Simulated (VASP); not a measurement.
# ScBe5 (P6/mmm) in VASP: single point with r2SCAN

Aim: the single point of ScBe5 with r2SCAN.

Program: VASP 6.6.1. These are calculated values, not measurements. Logs are shortened: lines on timing, memory, paths and dates and some standing lists are left out, and cuts for length are marked.

**1. The cell of the first run**

Symmetry: P6/mmm, No. 191, hexagonal system. The conventional cell has a = 4.524 Å, b = 4.524 Å, c = 3.523 Å, α = 90.00°, β = 90.00°, γ = 120.00°. Within 3.6 Å of Sc (site symmetry 6/mmm) lie 18 Be at 2.61 to 2.87 Å and 2 Sc at 3.52 Å. Be (site symmetry -6m2) has 9 Be at 2.19 to 2.61 Å and 3 Sc at 2.61 Å within 2.9 Å. Be (site symmetry mmm) has 8 Be at 2.19 to 2.26 Å and 4 Sc at 2.87 Å within 2.9 Å.

**2. Single point, r2SCAN**

Input file POSCAR:

```
ScBe5
1.0
    4.5235302234     -0.0000002878      0.0000000000
   -2.2617648624      3.9174922321      0.0000000000
    0.0000000000      0.0000000000      3.5227440675
Sc Be
1 5
Direct
    0.0000000000      0.0000000000      0.0000000000
    0.3333333333      0.6666666667      0.0000000000
    0.6666666667      0.3333333333      0.0000000000
    0.5000000000      0.0000000000      0.5000000000
    0.5000000000      0.5000000000      0.5000000000
    0.0000000000      0.5000000000      0.5000000000
```

Input file INCAR.step1:

```
SYSTEM = ScBe5
  ALGO = Normal
  EDIFF = 1E-5
  ENCUT = 660
  GGA = PE
  GGA_COMPAT = .FALSE.
  ISMEAR = 0
  LASPH = .TRUE.
  LCHARG = .FALSE.
  LREAL = .FALSE.
  LWAVE = .TRUE.
  NBANDS = 20
  NELM = 120
  PREC = Accurate
  SIGMA = 0.1
```

Input file INCAR.step2:

```
SYSTEM = ScBe5
  ALGO = Normal
  EDIFF = 1E-6
  ENCUT = 660
  GGA_COMPAT = .FALSE.
  ISIF = 2
  ISMEAR = 0
  ISTART = 1
  LASPH = .TRUE.
  LCHARG = .TRUE.
  LELF = .TRUE.
  LMIXTAU = .TRUE.
  LREAL = .FALSE.
  LVHAR = .TRUE.
  LWAVE = .FALSE.
  METAGGA = R2SCAN
  NBANDS = 20
  NELM = 120
  PREC = Accurate
  SIGMA = 0.1
```

Input file KPOINTS:

```
k-points
0
G
  9 9 10
  0 0 0
```

Potentials or basis: VASP PAW PBE potentials, release 64 (Sc_sv, Be).

The run is started by

```sh
$ cat potpaw_PBE.64/Sc_sv/POTCAR potpaw_PBE.64/Be/POTCAR > POTCAR
$ cp INCAR.step1 INCAR
$ mpirun -np 1 vasp_std > vasp.out
$ cp INCAR.step2 INCAR
$ mpirun -np 1 vasp_std > vasp.out
```

OUTCAR:

```text
SYSTEM = ScBe5
   EDIFF = 1E-6
   ENCUT = 660
   ISIF = 2
   ISMEAR = 0
   ISTART = 1
   LASPH = .TRUE.
   LREAL = .FALSE.
   METAGGA = R2SCAN
   NELM = 120
   PREC = Accurate

 ion  position               nearest neighbor table
   1  0.000  0.000  0.000-   2 2.61   3 2.61   2 2.61   3 2.61   3 2.61   2 2.61   6 2.87   6 2.87
                             6 2.87   6 2.87   5 2.87   5 2.87   5 2.87   5 2.87   4 2.87   4 2.87
   2  0.333  0.667  0.000-   4 2.19   4 2.19   6 2.19   6 2.19   5 2.19   5 2.19   1 2.61   1 2.61
                             1 2.61
   3  0.667  0.333  0.000-   4 2.19   4 2.19   6 2.19   6 2.19   5 2.19   5 2.19   1 2.61   1 2.61
                             1 2.61
   4  0.500  0.000  0.500-   2 2.19   3 2.19   2 2.19   3 2.19   5 2.26   5 2.26   6 2.26   6 2.26
                             1 2.87   1 2.87   1 2.87   1 2.87
   5  0.500  0.500  0.500-   2 2.19   3 2.19   2 2.19   3 2.19   4 2.26   4 2.26   6 2.26   6 2.26
                             1 2.87   1 2.87   1 2.87   1 2.87
   6  0.000  0.500  0.500-   2 2.19   3 2.19   2 2.19   3 2.19   4 2.26   4 2.26   5 2.26   5 2.26
                             1 2.87   1 2.87   1 2.87   1 2.87

  LATTYP: Found a hexagonal cell.
 ALAT       =     4.5235302234
 C/A-ratio  =     0.7787599272

  Lattice vectors:

 A1 = (   4.5235302234,  -0.0000002878,   0.0000000000)
 A2 = (  -2.2617648624,   3.9174922321,   0.0000000000)
 A3 = (   0.0000000000,   0.0000000000,   3.5227440675)

Analysis of symmetry for initial positions (statically):
=====================================================================
 Subroutine PRICEL returns:
 Original cell was already a primitive cell.

 Routine SETGRP: Setting up the symmetry group for a
 hexagonal supercell.

 Subroutine GETGRP returns: Found 24 space group operations
 (whereof 24 operations were pure point group operations)
 out of a pool of 24 trial point group operations.

The static configuration has the point symmetry D_6h.

Analysis of symmetry for dynamics (positions and initial velocities):
=====================================================================
 Subroutine PRICEL returns:
 Original cell was already a primitive cell.

 Routine SETGRP: Setting up the symmetry group for a
 hexagonal supercell.

 Subroutine GETGRP returns: Found 24 space group operations
 (whereof 24 operations were pure point group operations)
 out of a pool of 24 trial point group operations.

The dynamic configuration has the point symmetry D_6h.

 Subroutine INISYM returns: Found 24 space group operations
 (whereof 24 operations are pure point group operations),
 and found     1 'primitive' translations

----------------------------------------------------------------------------------------

                                     Primitive cell

  volume of cell :      62.4262

  direct lattice vectors                    reciprocal lattice vectors
     4.523530223 -0.000000288  0.000000000     0.221066288  0.127632662  0.000000000
    -2.261764862  3.917492232  0.000000000     0.000000016  0.255265353  0.000000000
     0.000000000  0.000000000  3.522744068     0.000000000  0.000000000  0.283869614

  length of vectors
     4.523530223  4.523530223  3.522744068     0.255265353  0.255265353  0.283869614

  position of ions in fractional coordinates (direct lattice)
     0.000000000  0.000000000  0.000000000
     0.333333333  0.666666667  0.000000000
     0.666666667  0.333333333  0.000000000
     0.500000000  0.000000000  0.500000000
     0.500000000  0.500000000  0.500000000
     0.000000000  0.500000000  0.500000000

  ion indices of the primitive-cell ions
   primitive index   ion index
                 1           1
                 2           2
                 3           3
                 4           4
                 5           5
                 6           6

----------------------------------------------------------------------------------------

 KPOINTS: k-points

Automatic generation of k-mesh.
 Grid dimensions read from file:
 generate k-points for:    9    9   10

 Generating k-lattice:

  Cartesian coordinates                     Fractional coordinates (reciprocal lattice)
     0.024562921  0.014181407  0.000000000     0.111111111 -0.000000000  0.000000000
     0.000000002  0.028362817  0.000000000     0.000000000  0.111111111  0.000000000
     0.000000000  0.000000000  0.028386961     0.000000000  0.000000000  0.100000000

  Length of vectors
     0.028362817  0.028362817  0.028386961

  Shift w.r.t. Gamma in fractional coordinates (k-lattice)
     0.000000000  0.000000000  0.000000000

 Subroutine IBZKPT returns following result:
 ===========================================

 Found     72 irreducible k-points:

 Following reciprocal coordinates:
            Coordinates               Weight
  0.000000  0.000000  0.000000      1.000000
  0.111111  0.000000  0.000000      6.000000
  0.222222 -0.000000  0.000000      6.000000
  0.333333 -0.000000  0.000000      6.000000
  0.444444 -0.000000  0.000000      6.000000
  0.111111  0.111111  0.000000      6.000000
[... 16 lines left out ...]
  0.333333  0.222222  0.100000     24.000000
  0.333333  0.333333  0.100000      4.000000
 [... further k-points ...]
   k-points           NKPTS =     72   k-points in BZ     NKDIM =     72   number of bands    NBANDS=     20
   number of dos      NEDOS =    301   number of ions     NIONS =      6
   total plane-waves  NPLWV =  48000
   dimension x,y,z NGX =    40 NGY =   40 NGZ =   30
   dimension x,y,z NGXF=    80 NGYF=   80 NGZF=   60
   ions per type =               1   5
   NGX,Y,Z   is equivalent  to a cutoff of  14.70, 14.70, 14.16 a.u.
   NGXF,Y,Z  is equivalent  to a cutoff of  29.40, 29.40, 28.32 a.u.
 SYSTEM =  ScBe5
   PREC   = accura    normal or accurate (medium, high low for compatibility)
   ISTART =      1    job   : 0-new  1-cont  2-samecut
   ICHARG =      0    charge: 1-file 2-atom 10-const
   ISPIN  =      1    spin polarized calculation?
   LNONCOLLINEAR =      F non collinear calculations
   LSORBIT =      F    spin-orbit coupling
   LASPH  =      T    aspherical Exc in radial PAW
   ENCUT  =  660.0 eV  48.51 Ry    6.96 a.u.   9.48  9.48  7.38*2*pi/ulx,y,z
   NELM   =    120;   NELMIN=  2; NELMDL=  0     # of ELM steps
   EDIFF  = 0.1E-05   stopping-criterion for ELM
   LREAL  =      F    real-space projection
   EDIFFG = 0.1E-04   stopping-criterion for IOM
   NSW    =      0    number of steps for IOM
   IBRION =     -1    ionic relax: 0-MD 1-quasi-New 2-CG
   NFREE  =      0    steps in history (QN), initial steepest desc. (CG)
   ISIF   =      2    stress and relaxation
   ISYM   =      2    0-nonsym 1-usesym 2-fastsym
   POTIM  = 0.5000    time-step for ionic-motion
   TEBEG  =    0.0;   TEEND  =   0.0 temperature during run
   PSTRESS=    0.0 pullay stress
   NELECT =      21.0000    total number of electrons
   NUPDOWN=      -1.0000    fix difference up-down
   EMIN   =  10.00;   EMAX   =-10.00  energy-range for DOS
   EFERMI =   0.00;   METHOD = LEGACY
   ISMEAR =     0;   SIGMA  =   0.10  broadening in eV -4-tet -1-fermi 0-gaus
   EFERMI_NEDOS =   21; number of points for ismear=-14 and -15
   IALGO  =     38    algorithm
   IMIX   =      4    mixing-type and parameters
     AMIX     =   0.40;   BMIX     =  1.00
     AMIX_MAG =   1.60;   BMIX_MAG =  1.00
  volume/ion in A,a.u.               =      10.40        70.21
  Fermi-wavevector in a.u.,A,eV,Ry     =   1.138568  2.151582 17.637741  1.296337
  Thomas-Fermi vector in A             =   2.275272
   LORBIT       =      0    0 simple, 1 ext, 2 COOP (PROOUT), +10 PAW based schemes
   METAGGA = R2SCAN    functional components
   LHFCALC =     F    Hartree Fock is set to
   AEXX    =    0.0000 exact exchange contribution
   IVDW    =     0    specifies the selected vdW correction
   LEPSILON=     F    determine dielectric tensor
   LRPA    =     F    only Hartree local field effects (RPA)
 non-spin polarized calculation
 Gauss-broadening in eV      SIGMA  =   0.10
  energy-cutoff  :      660.00
  volume of cell :       62.43
 maximum number of plane-waves:      2444
 NGX is ok and might be reduce to    40
   NGX = 19   NGY = 19   NGZ = 15

 number of electron      21.0000001 magnetization

 Free energy of the ion-electron system (eV)
  ---------------------------------------------------
  ext. energy  EPLUGINS =         0.00000000
  ---------------------------------------------------
  free energy    TOTEN  =       -34.33268289 eV

  energy without entropy =      -34.32618543  energy(sigma->0) =      -34.32943416

 E-fermi :   5.2090     XC(G=0): -11.1743

 val. band max:        5.1953496841   @ k =   0.3333   0.2222   0.3000
 cond. band min:       5.2233845633   @ k =   0.3333  -0.0000   0.1000
 fundamental gap:      0.0280348791
 Fermi energy:         5.2090484102

 k-point     1 :       0.0000    0.0000    0.0000
  band No.  band energies     occupation
      1     -45.6914      2.00000
      2     -23.4209      2.00000
      3     -23.4209      2.00000
      4     -23.2846      2.00000
      5      -4.3452      2.00000
      6       1.8294      2.00000
[... 12 lines left out ...]
     19      12.2818      0.00000
     20      12.2818      0.00000

 k-point     2 :       0.1111    0.0000    0.0000
  band No.  band energies     occupation
      1     -45.6914      2.00000
      2     -23.4228      2.00000
      3     -23.4215      2.00000
      4     -23.2844      2.00000
      5      -4.2356      2.00000
      6       1.0415      2.00000
[... 12 lines left out ...]
     19      12.4209      0.00000
     20      13.4721      0.00000
[... 465 lines left out ...]
      3     -23.4283      2.00000
      4     -23.2933      2.00000
      5      -2.3909      2.00000
      6      -1.5697      2.00000
[... 12 lines left out ...]
     19      12.1393      0.00000
     20      12.3896      0.00000

 k-point    24 :       0.3333    0.3333    0.1000
  band No.  band energies     occupation
      1     -45.6901      2.00000
      2     -23.4316      2.00000
      3     -23.4316      2.00000
      4     -23.2932      2.00000
      5      -1.8927      2.00000
      6      -1.8927      2.00000
[... 12 lines left out ...]
     19      12.1629      0.00000
     20      12.1629      0.00000

 [... further k-points ...]

------------------------ aborting loop because EDIFF is reached ----------------------------------------

  FORCE on cell =-STRESS in cart. coord.  units (eV):
  Direction    XX          YY          ZZ          XY          YZ          ZX
  --------------------------------------------------------------------------------------
  -------------------------------------------------------------------------------------
  Total        0.1314254      0.1314254      0.1177563      0.0000000     -0.0000000      0.0000000
  in kB        3.3730528      3.3730528      3.0222342      0.0000000     -0.0000000      0.0000000
  external PRESSURE =       3.2561132 kB  Pullay stress =       0.0000000 kB

 VOLUME and BASIS-vectors are now :
 -----------------------------------------------------------------------------
  energy-cutoff  :      660.00
  volume of cell :       62.43
      direct lattice vectors                 reciprocal lattice vectors
     4.523530223 -0.000000288  0.000000000     0.221066288  0.127632662  0.000000000
    -2.261764862  3.917492232  0.000000000     0.000000016  0.255265353  0.000000000
     0.000000000  0.000000000  3.522744068     0.000000000  0.000000000  0.283869614

 POSITION                                       TOTAL-FORCE (eV/Angst)
 -----------------------------------------------------------------------------------
      0.00000      0.00000      0.00000         0.000000      0.000000      0.000000
      0.00000      2.61166      0.00000        -0.000000      0.000000      0.000000
      2.26177      1.30583      0.00000         0.000000     -0.000000      0.000000
      2.26177     -0.00000      1.76137         0.000000      0.000000      0.000000
      1.13088      1.95875      1.76137        -0.000000      0.000000      0.000000
     -1.13088      1.95875      1.76137         0.000000      0.000000      0.000000
 -----------------------------------------------------------------------------------
    total drift:                                0.000000     -0.000000      0.000000

  FREE ENERGIE OF THE ION-ELECTRON SYSTEM (eV)
  ---------------------------------------------------
  free  energy   TOTEN  =       -34.3326828869 eV

  energy  without entropy=      -34.3261854256  energy(sigma->0) =      -34.32943416
```

Wall time 6.2 min (1 thread of Intel Xeon (Emerald Rapids), shared host); peak memory 0.3 GiB.

What came out:

```yaml
Free_energy: -34.3327 eV
Pressure: 0.3 GPa
Band_gap_on_the_k_mesh: zero (an odd number of electrons rules out a gap without spin polarisation)
```

Caveat: the PAW data sets were made with another functional, which shifts forces and pressure a little.

The gap in the log of VASP goes by the Fermi energy; the results here count the filled bands.